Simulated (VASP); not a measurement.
# Hf3ZrS8 (P-3m1) in VASP: relaxation of cell and atoms with PBEsol

Aim: the relaxation of cell and atoms of Hf3ZrS8 with PBEsol.

Everything below comes from runs of VASP 6.6.1. Logs are shortened: lines on timing, memory, paths and dates and some standing lists are left out, and cuts for length are marked.

## 1. The cell of the first run

Symmetry: P-3m1, No. 164, trigonal system. The conventional cell has a = 7.204 Å, b = 7.204 Å, c = 5.921 Å, α = 90.00°, β = 90.00°, γ = 120.00°. Hf (site symmetry 2/m) has 6 S at 2.53 Å within 3.3 Å. Within 3.3 Å of Zr (site symmetry -3m) lie 6 S at 2.53 Å. Within 3.3 Å of S (site symmetry m) lie 2 Hf at 2.53 Å and 1 Zr at 2.53 Å. S (site symmetry 3m) has 3 Hf at 2.53 Å within 3.3 Å.

## 2. Relaxation of cell and atoms, PBEsol

Input file INCAR:

```
SYSTEM = Hf3ZrS8
PREC     = Accurate       ! precision mode
ENCUT    = 500            ! plane-wave cutoff, eV
EDIFF    = 1E-7           ! SCF threshold, eV
ISMEAR   = 0              ! smearing method
SIGMA    = 0.02           ! smearing width, eV
LREAL    = .False.        ! projectors in reciprocal space
LASPH    = .True.         ! aspherical terms in the spheres
NELM     = 120            ! most SCF steps
ALGO     = Normal         ! electronic algorithm
ISIF     = 3              ! what is computed and relaxed
LWAVE    = .False.        ! write WAVECAR
LCHARG   = .False.        ! write CHGCAR
GGA      = PS             ! functional
IBRION   = 2              ! ionic algorithm
NSW      = 80             ! ionic steps
EDIFFG   = -0.015         ! ionic threshold
GGA_COMPAT= .False.      
NELMIN   = 4            
KPAR     = 4
```

Input file KPOINTS:

```
regular mesh
0
Gamma
  6 6 6
  0 0 0
```

Input file POSCAR:

```
Hf3ZrS8
1.0
    0.0000000000      0.0000000000     -5.9208456361
   -3.6021502541      6.2391072567      0.0000000000
    7.2043005083      0.0000000000      0.0000000000
Hf Zr S
3 1 8
Direct
    0.0000000000      0.5000000000      0.5000000000
    0.0000000000      0.0000000000      0.5000000000
    0.0000000000      0.5000000000      0.0000000000
    0.0000000000      0.0000000000      0.0000000000
    0.2447935408      0.1666666667      0.3333333333
    0.2447935408      0.6666666667      0.3333333333
    0.2447935408      0.1666666667      0.8333333333
    0.2447935408      0.6666666667      0.8333333333
    0.7552064592      0.3333333333      0.1666666667
    0.7552064592      0.8333333333      0.1666666667
    0.7552064592      0.3333333333      0.6666666667
    0.7552064592      0.8333333333      0.6666666667
```

Potentials or basis: VASP PAW PBE potentials, release 64 (Hf_pv, Zr_sv, S).

Command:

```
> cat potpaw_PBE.64/Hf_pv/POTCAR potpaw_PBE.64/Zr_sv/POTCAR potpaw_PBE.64/S/POTCAR > POTCAR
> mpirun -np 4 vasp_std > vasp.out
```

OUTCAR:

```text
SYSTEM = Hf3ZrS8
   PREC = Accurate
   ENCUT = 500
   EDIFF = 1E-7
   ISMEAR = 0
   LREAL = .False.
   LASPH = .True.
   NELM = 120
   ISIF = 3
   GGA = PS
   IBRION = 2
   NSW = 80
   EDIFFG = -0.015
   NELMIN = 4

 ion  position               nearest neighbor table
   1  0.000  0.500  0.500-   5 2.53  12 2.53   9 2.53   8 2.53  11 2.53   6 2.53   2 3.60   2 3.60
                             3 3.60   3 3.60   4 3.60   4 3.60
   2  0.000  0.000  0.500-   6 2.53  11 2.53  10 2.53   7 2.53   5 2.53  12 2.53   1 3.60   1 3.60
                             4 3.60   4 3.60   3 3.60   3 3.60
   3  0.000  0.500  0.000-   7 2.53  10 2.53   6 2.53  11 2.53   8 2.53   9 2.53   4 3.60   4 3.60
                             1 3.60   1 3.60   2 3.60   2 3.60
   4  0.000  0.000  0.000-   8 2.53   9 2.53   5 2.53  12 2.53  10 2.53   7 2.53   3 3.60   3 3.60
                             2 3.60   2 3.60   1 3.60   1 3.60
   5  0.245  0.167  0.333-   1 2.53   4 2.53   2 2.53
   6  0.245  0.667  0.333-   2 2.53   3 2.53   1 2.53
   7  0.245  0.167  0.833-   3 2.53   2 2.53   4 2.53
   8  0.245  0.667  0.833-   4 2.53   1 2.53   3 2.53
   9  0.755  0.333  0.167-   4 2.53   1 2.53   3 2.53
  10  0.755  0.833  0.167-   3 2.53   2 2.53   4 2.53
  11  0.755  0.333  0.667-   2 2.53   3 2.53   1 2.53
  12  0.755  0.833  0.667-   1 2.53   4 2.53   2 2.53

  LATTYP: Found a hexagonal cell.
 ALAT       =     7.2043005083
 C/A-ratio  =     0.8218487873

  Lattice vectors:

 A1 = (  -3.6021502541,   6.2391072567,   0.0000000000)
 A2 = (   7.2043005083,   0.0000000000,   0.0000000000)
 A3 = (   0.0000000000,   0.0000000000,  -5.9208456361)

Analysis of symmetry for initial positions (statically):
=====================================================================
 Subroutine PRICEL returns:
 Original cell was already a primitive cell.

 Routine SETGRP: Setting up the symmetry group for a
 hexagonal supercell.

 Subroutine GETGRP returns: Found 12 space group operations
 (whereof 12 operations were pure point group operations)
 out of a pool of 24 trial point group operations.

The static configuration has the point symmetry D_3d.

Analysis of symmetry for dynamics (positions and initial velocities):
=====================================================================
 Subroutine PRICEL returns:
 Original cell was already a primitive cell.

 Routine SETGRP: Setting up the symmetry group for a
 hexagonal supercell.

 Subroutine GETGRP returns: Found 12 space group operations
 (whereof 12 operations were pure point group operations)
 out of a pool of 24 trial point group operations.
[... 131 lines left out ...]
   PSTRESS=    0.0 pullay stress
   NELECT =      90.0000    total number of electrons
   NUPDOWN=      -1.0000    fix difference up-down
   EMIN   =  10.00;   EMAX   =-10.00  energy-range for DOS
   EFERMI =   0.00;   METHOD = LEGACY
   ISMEAR =     0;   SIGMA  =   0.02  broadening in eV -4-tet -1-fermi 0-gaus
   EFERMI_NEDOS =   21; number of points for ismear=-14 and -15
   IALGO  =     38    algorithm
   IMIX   =      4    mixing-type and parameters
     AMIX     =   0.40;   BMIX     =  1.00
     AMIX_MAG =   1.60;   BMIX_MAG =  1.00
  volume/ion in A,a.u.               =      22.18       149.66
  Fermi-wavevector in a.u.,A,eV,Ry     =   1.140573  2.155370 17.699904  1.300906
  Thomas-Fermi vector in A             =   2.277275
   LORBIT       =      0    0 simple, 1 ext, 2 COOP (PROOUT), +10 PAW based schemes
   GGA     = PS    functional components
   LHFCALC =     F    Hartree Fock is set to
   AEXX    =    0.0000 exact exchange contribution
   IVDW    =     0    specifies the selected vdW correction
   LEPSILON=     F    determine dielectric tensor
   LRPA    =     F    only Hartree local field effects (RPA)
 conjugate gradient relaxation of ions
 non-spin polarized calculation
 Gauss-broadening in eV      SIGMA  =   0.02
  energy-cutoff  :      500.00
  volume of cell :      266.13
 maximum number of plane-waves:      6786
 NGX is ok and might be reduce to    48
   NGX = 21   NGY = 27   NGZ = 27

--------------------------------------- Ionic step        1  -------------------------------------------

 number of electron      90.0000009 magnetization

 Free energy of the ion-electron system (eV)
  ---------------------------------------------------
  ext. energy  EPLUGINS =         0.00000000
  ---------------------------------------------------
  free energy    TOTEN  =       -94.73988086 eV

  energy without entropy =      -94.73988086  energy(sigma->0) =      -94.73988086

------------------------ aborting loop because EDIFF is reached ----------------------------------------

  FORCE on cell =-STRESS in cart. coord.  units (eV):
  Direction    XX          YY          ZZ          XY          YZ          ZX
  --------------------------------------------------------------------------------------
  -------------------------------------------------------------------------------------
  Total       -0.6227465     -0.6227465     -0.3497156     -0.0000000      0.0000000      0.0000000
  in kB       -3.7490728     -3.7490728     -2.1053656     -0.0000000      0.0000000      0.0000000
  external PRESSURE =      -3.2011704 kB  Pullay stress =       0.0000000 kB
[... 171 lines left out ...]
--------------------------------------- Ionic step        5  -------------------------------------------

 number of electron      90.0000003 magnetization

 Free energy of the ion-electron system (eV)
  ---------------------------------------------------
  ext. energy  EPLUGINS =         0.00000000
  ---------------------------------------------------
  free energy    TOTEN  =       -94.75268525 eV

  energy without entropy =      -94.75268525  energy(sigma->0) =      -94.75268525

 E-fermi :   3.7389     XC(G=0):  -9.8733

 val. band max:        3.6502489442   @ k =   0.0000   0.1667   0.0000
 cond. band min:       4.5162174833   @ k =   0.5000   0.0000   0.0000
 fundamental gap:      0.8659685390
 Fermi energy:         3.7389167349

 k-point     1 :       0.0000    0.0000    0.0000
  band No.  band energies     occupation
      1     -45.1400      2.00000
      2     -27.0364      2.00000
      3     -26.9706      2.00000
      4     -26.9706      2.00000
      5     -26.9273      2.00000
      6     -26.8947      2.00000
[... 1357 lines left out ...]
     53       7.2144      0.00000
     54       7.3306      0.00000

 [... further k-points ...]

------------------------ aborting loop because EDIFF is reached ----------------------------------------

  FORCE on cell =-STRESS in cart. coord.  units (eV):
  Direction    XX          YY          ZZ          XY          YZ          ZX
  --------------------------------------------------------------------------------------
  -------------------------------------------------------------------------------------
  Total        0.0061601      0.0061601     -0.0266282      0.0000000      0.0000000     -0.0000000
  in kB        0.0372001      0.0372001     -0.1608051      0.0000000      0.0000000     -0.0000000
  external PRESSURE =      -0.0288017 kB  Pullay stress =       0.0000000 kB
[... 27 lines left out ...]
  FREE ENERGIE OF THE ION-ELECTRON SYSTEM (eV)
  ---------------------------------------------------
  free  energy   TOTEN  =       -94.7526852454 eV

  energy  without entropy=      -94.7526852454  energy(sigma->0) =      -94.75268525

 reached required accuracy - stopping structural energy minimisation
```

OSZICAR:

```text
N       E                     dE             d eps       ncg     rms          rms(c)
DAV:   1     0.585084401909E+03    0.58508E+03   -0.43365E+04  3712   0.147E+03
DAV:   2    -0.483249774825E+02   -0.63341E+03   -0.61778E+03  4548   0.346E+02
DAV:   3    -0.994232139541E+02   -0.51098E+02   -0.50506E+02  4952   0.805E+01
[... 54 lines left out ...]
DAV:   5    -0.947526797766E+02   -0.73113E-05   -0.26308E-05  5452   0.159E-02    0.323E-02
DAV:   6    -0.947526839135E+02   -0.41369E-05   -0.93638E-06  5372   0.100E-02    0.916E-03
DAV:   7    -0.947526850921E+02   -0.11786E-05   -0.98709E-07  5252   0.324E-03    0.471E-03
DAV:   8    -0.947526852103E+02   -0.11813E-06   -0.73476E-08  2538   0.106E-03    0.182E-03
DAV:   9    -0.947526852454E+02   -0.35147E-07   -0.25599E-08  2388   0.644E-04
   5 F= -.94752685E+02 E0= -.94752685E+02  d E =-.339743E-02
```

CONTCAR:

```text
Hf3ZrS8
   1.00000000000000
     0.0000000000000000    0.0000000000000000   -5.9211632389621656
    -3.5964811555847001    6.2292880900380885   -0.0000000000000000
     7.1929623112690848   -0.0000000000000916    0.0000000000000000
  Hf              Zr              S
     3     1     8
Direct
     0.0000000000000000    0.5000000000000000    0.5000000000000000
     0.0000000000000000    0.0000000000000000    0.5000000000000000
     0.0000000000000000    0.5000000000000000    0.0000000000000000
     0.0000000000000000    0.0000000000000000    0.0000000000000000
     0.2451479231402306    0.1680584721034789    0.3361169441069489
     0.2438424306845091    0.6666666667000030    0.3333333332999970
     0.2451479231402306    0.1680584721034789    0.8319415278965211
     0.2451479231402306    0.6638830558930511    0.8319415278965211
     0.7548520768597695    0.3361169441069489    0.1680584721034789
     0.7548520768597695    0.8319415278965211    0.1680584721034789
     0.7561575693154908    0.3333333332999970    0.6666666667000030
     0.7548520768597695    0.8319415278965211    0.6638830558930511

  0.00000000E+00  0.00000000E+00  0.00000000E+00
  0.00000000E+00  0.00000000E+00  0.00000000E+00
  0.00000000E+00  0.00000000E+00  0.00000000E+00
  0.00000000E+00  0.00000000E+00  0.00000000E+00
  0.00000000E+00  0.00000000E+00  0.00000000E+00
  0.00000000E+00  0.00000000E+00  0.00000000E+00
  0.00000000E+00  0.00000000E+00  0.00000000E+00
  0.00000000E+00  0.00000000E+00  0.00000000E+00
  0.00000000E+00  0.00000000E+00  0.00000000E+00
  0.00000000E+00  0.00000000E+00  0.00000000E+00
  0.00000000E+00  0.00000000E+00  0.00000000E+00
  0.00000000E+00  0.00000000E+00  0.00000000E+00
```

It took 16 min on 4 MPI ranks of Oxide Virtual Turin-like, shared host; peak memory 0.64 GiB.

What came out:

```yaml
Free_energy: -94.7527 eV
Relaxed_volume: 22.11 Å³/atom
Relaxed_cell: a = 5.921 Å, b = 7.193 Å, c = 7.193 Å, α = 120.00°, β = 90.00°, γ = 90.00°
Space_group_after_relaxing_to_0.1_Å: P-3m1 (No. 164)
Energy_gained_by_relaxing: 1.1 meV/atom
Ionic_steps: 5
Pressure_after_relaxing: 0.0 GPa
Largest_force_after_relaxing: 0.011 eV/Å
Band_gap_on_the_k_mesh: 0.87 eV (least direct gap 1.01 eV)
```

Forces on the atoms (eV/Å):
```
Hf   0.000  0.000  0.000
Hf   0.000  0.000  0.000
Hf   0.000  0.000  0.000
Zr   0.000  0.000  0.000
S    0.002  0.001  0.004
S    0.000  0.000 -0.011
S   -0.002  0.001  0.004
S    0.000 -0.003  0.004
S    0.000  0.003 -0.004
S    0.002 -0.001 -0.004
S    0.000  0.000  0.011
S   -0.002 -0.001 -0.004
```

The path:
| step | energy change (eV) | largest force (eV/Å) | pressure (GPa) | volume (Å³) |
| --- | --- | --- | --- | --- |
| 1 | 0.0000 | 0.2161 | -0.32 | 266.13 |
| 2 | -0.0094 | 0.1115 | 0.42 | 264.43 |
| 3 | -0.0094 | 0.1100 | 0.44 | 264.38 |
| 4 | -0.0120 | 0.0554 | -0.22 | 265.78 |
| 5 | -0.0128 | 0.0111 | 0.00 | 265.31 |

Final structure:
```xyz
12
Lattice="0.0000 0.0000 -5.9212 -3.5965 6.2293 0.0000 7.1930 0.0000 0.0000" Properties=species:S:1:pos:R:3 pbc="T T T"
Hf    1.7982    3.1146    0.0000
Hf    3.5965    0.0000    0.0000
Hf   -1.7982    3.1146    0.0000
Zr    0.0000    0.0000    0.0000
S     1.8133    1.0469   -1.4516
S     0.0000    4.1529   -1.4438
S     5.3797    1.0469   -1.4516
S     3.5965    4.1355   -1.4516
S     0.0000    2.0938   -4.4696
S    -1.7832    5.1824   -4.4696
S     3.5965    2.0764   -4.4773
S     1.7832    5.1824   -4.4696
```

Caveat: the PAW data sets were made with another functional, which shifts forces and pressure a little; spin-orbit coupling is left out, which moves the levels of the heavy elements; this functional lacks dispersion, which binds layers or chains, so the pressure and a relaxed spacing across them are unreliable. A k mesh can miss the band edges.
